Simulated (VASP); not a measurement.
# Cs2InAgBr6 (Fm-3m) in VASP: further runs

Cs2InAgBr6 is run at these levels: PBEsol; tasks: single point.

All numbers are computed with VASP 6.6.1; they aren't measurements. Logs are shortened: lines on timing, memory, paths and dates and some standing lists are left out, and cuts for length are marked.

## 1. The cell of the first run

The structure is cubic, space group Fm-3m (No. 225). Conventional cell: a = 11.224 Å, b = 11.224 Å, c = 11.224 Å, α = 90.00°, β = 90.00°, γ = 90.00°. Within 5.2 Å of Cs (site symmetry -43m) lie 12 Br at 3.97 Å and 4 In at 4.86 Å and 4 Ag at 4.86 Å. Within 3.6 Å of In (site symmetry m-3m) lie 6 Br at 2.74 Å. Within 3.8 Å of Ag (site symmetry m-3m) lie 6 Br at 2.87 Å. Br (site symmetry 4mm) has 1 In at 2.74 Å and 1 Ag at 2.87 Å within 3.6 Å.

## 2. Single point, PBEsol

INCAR reads:

```
ALGO = Normal
EDIFF = 1E-7
ENCUT = 520
GGA = PS
ISIF = 2
ISMEAR = -1
LASPH = T
LCHARG = F
LREAL = F
LWAVE = F
NBANDS = 53
NELM = 80
PREC = Accurate
SIGMA = 0.05
```

KPOINTS reads:

```
k-points
0
Gamma
  4 4 4
```

POSCAR reads:

```
Cs2InAgBr6
1.0
    0.0000000000      5.6119980000      5.6119980000
    5.6119980000      0.0000000000      5.6119980000
    5.6119980000      5.6119980000      0.0000000000
Cs In Ag Br
2 1 1 6
Direct
    0.2500000000      0.2500000000      0.2500000000
    0.7500000000      0.7500000000      0.7500000000
    0.0000000000      0.0000000000      0.0000000000
    0.5000000000      0.5000000000      0.5000000000
    0.7559950000      0.7559950000      0.2440050000
    0.7559950000      0.2440050000      0.7559950000
    0.2440050000      0.7559950000      0.2440050000
    0.2440050000      0.7559950000      0.7559950000
    0.2440050000      0.2440050000      0.7559950000
    0.7559950000      0.2440050000      0.2440050000
```

Potentials or basis: VASP PAW PBE potentials, release 64 (Cs_sv, In_d, Ag, Br).

Run with:

```sh
$ cat potpaw_PBE.64/Cs_sv/POTCAR potpaw_PBE.64/In_d/POTCAR potpaw_PBE.64/Ag/POTCAR potpaw_PBE.64/Br/POTCAR > POTCAR
$ mpirun -np 1 vasp_std > vasp.out
```

OUTCAR:

```text
EDIFF = 1E-7
   ENCUT = 520
   GGA = PS
   ISIF = 2
   ISMEAR = -1
   LASPH = T
   LREAL = F
   NELM = 80
   PREC = Accurate

 ion  position               nearest neighbor table
   1  0.250  0.250  0.250-
   2  0.750  0.750  0.750-
   3  0.000  0.000  0.000-   5 2.74   6 2.74   7 2.74   8 2.74   9 2.74  10 2.74
   4  0.500  0.500  0.500-   5 2.87   6 2.87   7 2.87   8 2.87   9 2.87  10 2.87
   5  0.756  0.756  0.244-   3 2.74   4 2.87
   6  0.756  0.244  0.756-   3 2.74   4 2.87
   7  0.244  0.756  0.244-   3 2.74   4 2.87
   8  0.244  0.756  0.756-   3 2.74   4 2.87
   9  0.244  0.244  0.756-   3 2.74   4 2.87
  10  0.756  0.244  0.244-   3 2.74   4 2.87

  LATTYP: Found a face centered cubic cell.
 ALAT       =    11.2239960000

  Lattice vectors:

 A1 = (   0.0000000000,   5.6119980000,   5.6119980000)
 A2 = (   5.6119980000,   0.0000000000,   5.6119980000)
 A3 = (   5.6119980000,   5.6119980000,   0.0000000000)

Analysis of symmetry for initial positions (statically):
=====================================================================
 Subroutine PRICEL returns:
 Original cell was already a primitive cell.

 Routine SETGRP: Setting up the symmetry group for a
 face centered cubic supercell.

 Subroutine GETGRP returns: Found 48 space group operations
 (whereof 48 operations were pure point group operations)
 out of a pool of 48 trial point group operations.

The static configuration has the point symmetry O_h .

Analysis of symmetry for dynamics (positions and initial velocities):
=====================================================================
 Subroutine PRICEL returns:
 Original cell was already a primitive cell.

 Routine SETGRP: Setting up the symmetry group for a
 face centered cubic supercell.

 Subroutine GETGRP returns: Found 48 space group operations
 (whereof 48 operations were pure point group operations)
 out of a pool of 48 trial point group operations.

The dynamic configuration has the point symmetry O_h .

 Subroutine INISYM returns: Found 48 space group operations
 (whereof 48 operations are pure point group operations),
 and found     1 'primitive' translations

[... 96 lines left out ...]
   NSW    =      0    number of steps for IOM
   IBRION =     -1    ionic relax: 0-MD 1-quasi-New 2-CG
   NFREE  =      0    steps in history (QN), initial steepest desc. (CG)
   ISIF   =      2    stress and relaxation
   ISYM   =      2    0-nonsym 1-usesym 2-fastsym
   POTIM  = 0.5000    time-step for ionic-motion
   TEBEG  =    0.0;   TEEND  =   0.0 temperature during run
   PSTRESS=    0.0 pullay stress
   NELECT =      84.0000    total number of electrons
   NUPDOWN=      -1.0000    fix difference up-down
   EMIN   =  10.00;   EMAX   =-10.00  energy-range for DOS
   EFERMI =   0.00;   METHOD = LEGACY
   ISMEAR =    -1;   SIGMA  =   0.05  broadening in eV -4-tet -1-fermi 0-gaus
   EFERMI_NEDOS =   21; number of points for ismear=-14 and -15
   IALGO  =     38    algorithm
   IMIX   =      4    mixing-type and parameters
     AMIX     =   0.40;   BMIX     =  1.00
     AMIX_MAG =   1.60;   BMIX_MAG =  1.00
  volume/ion in A,a.u.               =      35.35       238.55
  Fermi-wavevector in a.u.,A,eV,Ry     =   1.014006  1.916193 13.989615  1.028208
  Thomas-Fermi vector in A             =   2.147208
   LORBIT       =      0    0 simple, 1 ext, 2 COOP (PROOUT), +10 PAW based schemes
   GGA     = PS    functional components
   LHFCALC =     F    Hartree Fock is set to
   AEXX    =    0.0000 exact exchange contribution
   IVDW    =     0    specifies the selected vdW correction
   LEPSILON=     F    determine dielectric tensor
   LRPA    =     F    only Hartree local field effects (RPA)
 non-spin polarized calculation
  energy-cutoff  :      520.00
  volume of cell :      353.49
 maximum number of plane-waves:      9558
   NGX = 29   NGY = 29   NGZ = 29

 number of electron      83.9999994 magnetization

 Free energy of the ion-electron system (eV)
  ---------------------------------------------------
  ext. energy  EPLUGINS =         0.00000000
  ---------------------------------------------------
  free energy    TOTEN  =       -30.64241174 eV

  energy without entropy =      -30.63755039  energy(sigma->0) =      -30.63998107

 E-fermi :   0.4765     XC(G=0):  -8.2974

 val. band max:        0.4551427059   @ k =   0.0000   0.0000   0.0000
 cond. band min:       1.3196512122   @ k =   0.2500   0.0000   0.0000
 fundamental gap:      0.8645085063
 Fermi energy:         0.4764861074

 k-point     1 :       0.0000    0.0000    0.0000
  band No.  band energies     occupation
      1     -19.6060      2.00000
      2     -19.5994      2.00000
      3     -13.8428      2.00000
      4     -13.8428      2.00000
      5     -13.4894      2.00000
      6     -13.3383      2.00000
[... 437 lines left out ...]
     52       7.1058      0.00000
     53       7.3965      0.00000

------------------------ aborting loop because EDIFF is reached ----------------------------------------

  FORCE on cell =-STRESS in cart. coord.  units (eV):
  Direction    XX          YY          ZZ          XY          YZ          ZX
  --------------------------------------------------------------------------------------
  -------------------------------------------------------------------------------------
  Total       -4.0755009     -4.0755009     -4.0755009      0.0000000      0.0000000     -0.0000000
  in kB      -18.4717932    -18.4717932    -18.4717932      0.0000000      0.0000000     -0.0000000
  external PRESSURE =     -18.4717932 kB  Pullay stress =       0.0000000 kB

 VOLUME and BASIS-vectors are now :
 -----------------------------------------------------------------------------
  energy-cutoff  :      520.00
  volume of cell :      353.49
      direct lattice vectors                 reciprocal lattice vectors
     0.000000000  5.611998000  5.611998000    -0.089094829  0.089094829  0.089094829
     5.611998000  0.000000000  5.611998000     0.089094829 -0.089094829  0.089094829
     5.611998000  5.611998000  0.000000000     0.089094829  0.089094829 -0.089094829

 POSITION                                       TOTAL-FORCE (eV/Angst)
 -----------------------------------------------------------------------------------
      2.80600      2.80600      2.80600        -0.000000      0.000000     -0.000000
      8.41800      8.41800      8.41800         0.000000      0.000000      0.000000
      0.00000      0.00000      0.00000         0.000000      0.000000      0.000000
      5.61200      5.61200      5.61200         0.000000      0.000000      0.000000
      5.61200      5.61200      8.48528         0.000000      0.000000     -0.016382
      5.61200      8.48528      5.61200         0.000000     -0.016382      0.000000
      5.61200      2.73871      5.61200         0.000000      0.016382      0.000000
      8.48528      5.61200      5.61200        -0.016382      0.000000      0.000000
      5.61200      5.61200      2.73871         0.000000      0.000000      0.016382
      2.73871      5.61200      5.61200         0.016382      0.000000      0.000000
 -----------------------------------------------------------------------------------
    total drift:                               -0.000000      0.000000      0.000000

  FREE ENERGIE OF THE ION-ELECTRON SYSTEM (eV)
  ---------------------------------------------------
  free  energy   TOTEN  =       -30.6424117441 eV

  energy  without entropy=      -30.6375503916  energy(sigma->0) =      -30.63998107
```

OSZICAR:

```text
N       E                     dE             d eps       ncg     rms          rms(c)
DAV:   1     0.698371644052E+03    0.69837E+03   -0.34904E+04   848   0.141E+03
DAV:   2     0.552194613840E+02   -0.64315E+03   -0.61872E+03  1051   0.300E+02
DAV:   3    -0.282575278135E+02   -0.83477E+02   -0.82820E+02   980   0.126E+02
DAV:   4    -0.316792101312E+02   -0.34217E+01   -0.34076E+01  1040   0.291E+01
DAV:   5    -0.318262548515E+02   -0.14704E+00   -0.14697E+00  1216   0.553E+00    0.824E+00
DAV:   6    -0.307209159084E+02    0.11053E+01   -0.27368E+00  1062   0.136E+01    0.545E+00
DAV:   7    -0.306373817403E+02    0.83534E-01   -0.10198E+00  1208   0.623E+00    0.246E+00
DAV:   8    -0.306406870920E+02   -0.33054E-02   -0.11351E-01  1022   0.144E+00    0.700E-01
DAV:   9    -0.306416048991E+02   -0.91781E-03   -0.84609E-03  1160   0.529E-01    0.211E-01
DAV:  10    -0.306422734974E+02   -0.66860E-03   -0.11384E-03  1209   0.250E-01    0.816E-02
DAV:  11    -0.306423528328E+02   -0.79335E-04   -0.17019E-04  1192   0.944E-02    0.376E-02
DAV:  12    -0.306424100863E+02   -0.57254E-04   -0.81881E-05  1043   0.586E-02    0.589E-03
DAV:  13    -0.306424116025E+02   -0.15162E-05   -0.54543E-06  1264   0.166E-02    0.535E-03
DAV:  14    -0.306424117505E+02   -0.14805E-06   -0.18004E-06  1078   0.776E-03    0.116E-03
DAV:  15    -0.306424117441E+02    0.63965E-08   -0.12211E-07   712   0.166E-03
   1 F= -.30642412E+02 E0= -.30639981E+02  d E =-.486135E-02
```

stdout:

```text
POSCAR found type information on POSCAR CsInAgBr
 POSCAR found :  4 types and      10 ions
 scaLAPACK will be used
 -----------------------------------------------------------------------------
|                                                                             |
|                                                                             |
|     You enforced a specific xc type in the INCAR file but a different       |
|     I HOPE YOU KNOW WHAT YOU ARE DOING!                                     |
|                                                                             |
 -----------------------------------------------------------------------------

 LDA part: xc-table for (Slater+PW92), standard interpolation
 POSCAR, INCAR and KPOINTS ok, starting setup
 FFT: planning ... GRIDC
 FFT: planning ... GRID_SOFT
 FFT: planning ... GRID
 WAVECAR not read
 entering main loop
```

Run time: 4.3 min. Hardware: 1 thread of Intel Xeon Platinum 8259CL at 2.50GHz (Skylake/Cascade Lake), shared host; peak memory 0.6 GiB.

Results:

- Free energy: -30.6424 eV
- Pressure: -1.8 GPa
- Largest force: 0.016 eV/Å
- Band gap on the k mesh: 0.12 eV

Forces in eV/Å, atoms in the order of the input:
```
Cs   0.000  0.000  0.000
Cs   0.000  0.000  0.000
In   0.000  0.000  0.000
Ag   0.000  0.000  0.000
Br   0.000  0.000 -0.016
Br   0.000 -0.016  0.000
Br   0.000  0.016  0.000
Br  -0.016  0.000  0.000
Br   0.000  0.000  0.016
Br   0.016  0.000  0.000
```

Levels at points of the mesh, in eV from the valence-band top:
| k point | band 38 | band 39 | band 40 | band 41 | band 42 | band 43 | band 44 | band 45 | band 46 | band 47 |
| --- | --- | --- | --- | --- | --- | --- | --- | --- | --- | --- |
| (0.00, 0.00, 0.00) | -0.41 | -0.41 | -0.41 | 0.00 | 0.00 | 0.12 | 4.42 | 4.53 | 4.53 | 4.53 |
| (0.50, 0.00, 0.00) | -0.68 | -0.66 | -0.66 | -0.44 | -0.44 | 1.94 | 3.10 | 5.64 | 5.83 | 6.11 |
| (0.50, 0.50, 0.00) | -0.97 | -0.80 | -0.80 | -0.43 | -0.01 | 2.72 | 4.95 | 5.48 | 5.48 | 5.96 |

Caveat: the smearing spreads over this small gap; the PAW data sets were made with another functional, which shifts forces and pressure a little; spin-orbit coupling is left out, which moves the levels of the heavy elements.

## 3. Single point, PBEsol

This run uses another cell than the first one, of 36.06 Å³/atom.

INCAR reads:

```
PREC = Accurate
ENCUT = 520
EDIFF = 1E-6
ISMEAR = -1
SIGMA = 0.05
LREAL = F
LASPH = T
NELM = 100
ALGO = Normal
ISIF = 2
LWAVE = F
LCHARG = F
GGA = PS
NBANDS = 53
```

KPOINTS reads:

```
Automatic mesh
0
Gamma
  4 4 4
```

Edit POSCAR of step 2 so:

```diff
@@ -2,5 +2,5 @@
 1.0
-    0.0000000000      5.6119980000      5.6119980000
-    5.6119980000      0.0000000000      5.6119980000
-    5.6119980000      5.6119980000      0.0000000000
+    0.0000000000      5.6491646328      5.6491646328
+    5.6491646328      0.0000000000      5.6491646328
+    5.6491646328      5.6491646328      0.0000000000
 Cs In Ag Br
```

Potentials or basis: VASP PAW PBE potentials, release 64 (Cs_sv, In_d, Ag, Br).

Run with:

```sh
$ cat potpaw_PBE.64/Cs_sv/POTCAR potpaw_PBE.64/In_d/POTCAR potpaw_PBE.64/Ag/POTCAR potpaw_PBE.64/Br/POTCAR > POTCAR
$ mpirun -np 1 vasp_std > vasp.out
```

Wall time 3.8 min (1 thread of Intel Xeon Platinum 8259CL at 2.50GHz (Skylake/Cascade Lake), shared host); peak memory 0.6 GiB.

It converged, with:

| Item | Value |
| --- | --- |
| Free energy | -30.5534 eV |
| Pressure | -2.2 GPa |
| Largest force | 0.036 eV/Å |
| Band gap on the k mesh | 0.11 eV |

Forces on the atoms (eV/Å):
```
Cs   0.000  0.000  0.000
Cs   0.000  0.000  0.000
In   0.000  0.000  0.000
Ag   0.000  0.000  0.000
Br   0.000  0.000  0.036
Br   0.000  0.036  0.000
Br   0.000 -0.036  0.000
Br   0.036  0.000  0.000
Br   0.000  0.000 -0.036
Br  -0.036  0.000  0.000
```

Levels at points of the mesh, in eV from the valence-band top:
```tsv
k point	band 40	band 41	band 42	band 43	band 44	band 45
(0.00, 0.00, 0.00)	-0.37	0.00	0.00	0.11	4.43	4.54
(0.50, 0.00, 0.00)	-0.62	-0.41	-0.41	1.90	3.09	5.65
(0.50, 0.50, 0.00)	-0.76	-0.39	-0.01	2.65	4.86	5.47
```

Caveat: the smearing spreads over this small gap; the PAW data sets were made with another functional, which shifts forces and pressure a little; spin-orbit coupling is left out, which moves the levels of the heavy elements.

## 4. Single point, PBEsol

This run uses another cell than the first one, of 36.76 Å³/atom.

INCAR reads:

```
SYSTEM = Cs2InAgBr6
  PREC = Accurate
  ENCUT = 520
  EDIFF = 1E-6
  ISMEAR = -1
  SIGMA = 0.05
  LREAL = .False.
  LASPH = .True.
  NELM = 100
  ALGO = Normal
  ISIF = 2
  LWAVE = .False.
  LCHARG = .False.
  GGA = PS
  NBANDS = 53
```

KPOINTS reads:

```
Automatic mesh
0
Gamma
  4 4 4
  0 0 0
```

Edit POSCAR of step 3 so:

```diff
@@ -2,5 +2,5 @@
 1.0
-    0.0000000000      5.6491646328      5.6491646328
-    5.6491646328      0.0000000000      5.6491646328
-    5.6491646328      5.6491646328      0.0000000000
+    0.0000000000      5.6858485479      5.6858485479
+    5.6858485479      0.0000000000      5.6858485479
+    5.6858485479      5.6858485479      0.0000000000
 Cs In Ag Br
```

Run with:

```sh
$ cat potpaw_PBE.64/Cs_sv/POTCAR potpaw_PBE.64/In_d/POTCAR potpaw_PBE.64/Ag/POTCAR potpaw_PBE.64/Br/POTCAR > POTCAR
$ mpirun -np 1 vasp_std > vasp.out
```

It took 3.6 min on 1 thread of Intel Xeon Platinum 8259CL at 2.50GHz (Skylake/Cascade Lake), shared host; peak memory 0.59 GiB.

The run converged. Its results:

| Quantity | Value |
| --- | --- |
| Free energy | -30.4491 eV |
| Pressure | -2.5 GPa |
| Largest force | 0.083 eV/Å |
| Band gap on the k mesh | 0.11 eV |

Forces in eV/Å, atoms in the order of the input:
```
Cs   0.000  0.000  0.000
Cs   0.000  0.000  0.000
In   0.000  0.000  0.000
Ag   0.000  0.000  0.000
Br   0.000  0.000  0.083
Br   0.000  0.083  0.000
Br   0.000 -0.083  0.000
Br   0.083  0.000  0.000
Br   0.000  0.000 -0.083
Br  -0.083  0.000  0.000
```

Levels at points of the mesh, in eV from the valence-band top:
```
           k point  band 39  band 40  band 41  band 42  band 43  band 44  band 45  band 46
(0.00, 0.00, 0.00)    -0.33    -0.33     0.00     0.00     0.11     4.45     4.56     4.56
(0.50, 0.00, 0.00)    -0.57    -0.57    -0.38    -0.38     1.86     3.07     5.66     5.86
(0.50, 0.50, 0.00)    -0.71    -0.71    -0.35    -0.01     2.58     4.78     5.45     5.45
```

Caveat: the smearing spreads over this small gap; the PAW data sets were made with another functional, which shifts forces and pressure a little; spin-orbit coupling is left out, which moves the levels of the heavy elements.

## 5. The runs side by side

| cell | gap on the mesh (eV) | pressure (GPa) | largest force (eV/Å) |
| --- | --- | --- | --- |
| a = 7.937 Å, angles 60.0°, 10 atoms | 0.12 | -1.8 | 0.02 |
| a = 7.989 Å, angles 60.0°, 10 atoms | 0.11 | -2.2 | 0.04 |
| a = 8.041 Å, angles 60.0°, 10 atoms | 0.11 | -2.5 | 0.08 |

Alike in all rows: task single point; level PBEsol; potentials or basis VASP PAW PBE potentials, release 64 (Cs_sv, In_d, Ag, Br); no spin polarisation; k mesh 4 × 4 × 4; cutoff (eV) 520; smearing fermi-dirac 0.05 eV.

Caveats: the smearing spreads over this small gap; the PAW data sets were made with another functional, which shifts forces and pressure a little; spin-orbit coupling is left out, which moves the levels of the heavy elements.

Absolute energies hang on the potentials; compare differences alone.

The gap in the log of VASP goes by the Fermi energy; the results here count the filled bands.